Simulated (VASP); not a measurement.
A run of VASP 6.6.1 is set up as follows.

INCAR

```
SYSTEM = TaW
PREC     = Accurate       ! precision mode
ENCUT    = 520            ! plane-wave cutoff, eV
EDIFF    = 1E-6           ! SCF threshold, eV
ISMEAR   = -1             ! smearing method
SIGMA    = 0.05           ! smearing width, eV
LREAL    = .False.        ! projectors in reciprocal space
LASPH    = .True.         ! aspherical terms in the spheres
NELM     = 80             ! most SCF steps
ALGO     = Normal         ! electronic algorithm
ISIF     = 2              ! what is computed and relaxed
LWAVE    = .False.        ! write WAVECAR
LCHARG   = .False.        ! write CHGCAR
LDIPOL   = .True.       
IDIPOL   = 3            
DIPOL    = 0.5 0.5 0.500
GGA      = PE             ! functional
IBRION   = 2              ! ionic algorithm
NSW      = 40             ! ionic steps
EDIFFG   = -0.01          ! ionic threshold
```

File KPOINTS:

```
regular mesh
0
Gamma
  7 7 1
  0 0 0
```

The input POSCAR:

```
TaW
1.0
    2.8156310853      0.0000000000      0.0000000000
   -0.9649541523      2.6451166123      0.0000000000
    0.0000000000      0.0000000000     26.3034960250
W Ta
3 3
Selective dynamics
Direct
    0.5000000000      0.5000000000      0.2851332003  F F F
    0.5000000000      0.5000000000      0.4570266401  F F F
    0.5000000000      0.5000000000      0.6289200798  T T T
    0.0000000000      0.0000000000      0.3710799202  F F F
    0.0000000000      0.0000000000      0.5429733599  T T T
    0.0000000000      0.0000000000      0.7148667997  T T T
```

Potentials or basis: VASP PAW PBE potentials, release 64 (W_sv, Ta_pv).

Command:

```sh
$ cat potpaw_PBE.64/W_sv/POTCAR potpaw_PBE.64/Ta_pv/POTCAR > POTCAR
$ mpirun -np 1 vasp_std > vasp.out
```

Task: Predict the band gap on the k mesh.

Result: None (metal or under the smearing width).

Task: What does it give for the energy gained by relaxing?

Result: 1.6 meV/atom.

The path:
```tsv
step	energy change (eV)	largest force (eV/Å)	pressure (GPa)
1	0.0000	0.5075	-1.99
2	-0.0074	0.5078	-1.88
3	-0.0074	0.5086	-1.88
4	-0.0080	0.5041	-1.88
5	-0.0082	0.4984	-1.88
6	-0.0085	0.4989	-1.92
7	-0.0091	0.4982	-2.05
8	-0.0091	0.4969	-2.30
9	-0.0093	0.4979	-2.17
10	-0.0093	0.4983	-2.17
11	-0.0094	0.4976	-2.17
```

Spin-orbit coupling is left out, which matters for the levels of Ta, W.

Cost: the PBE relaxation behind this (6 atoms in its input) took 14 min of wall time on one MPI rank of Intel Xeon Platinum 8559C (Emerald Rapids). The host was shared with other jobs, which can slow a run.
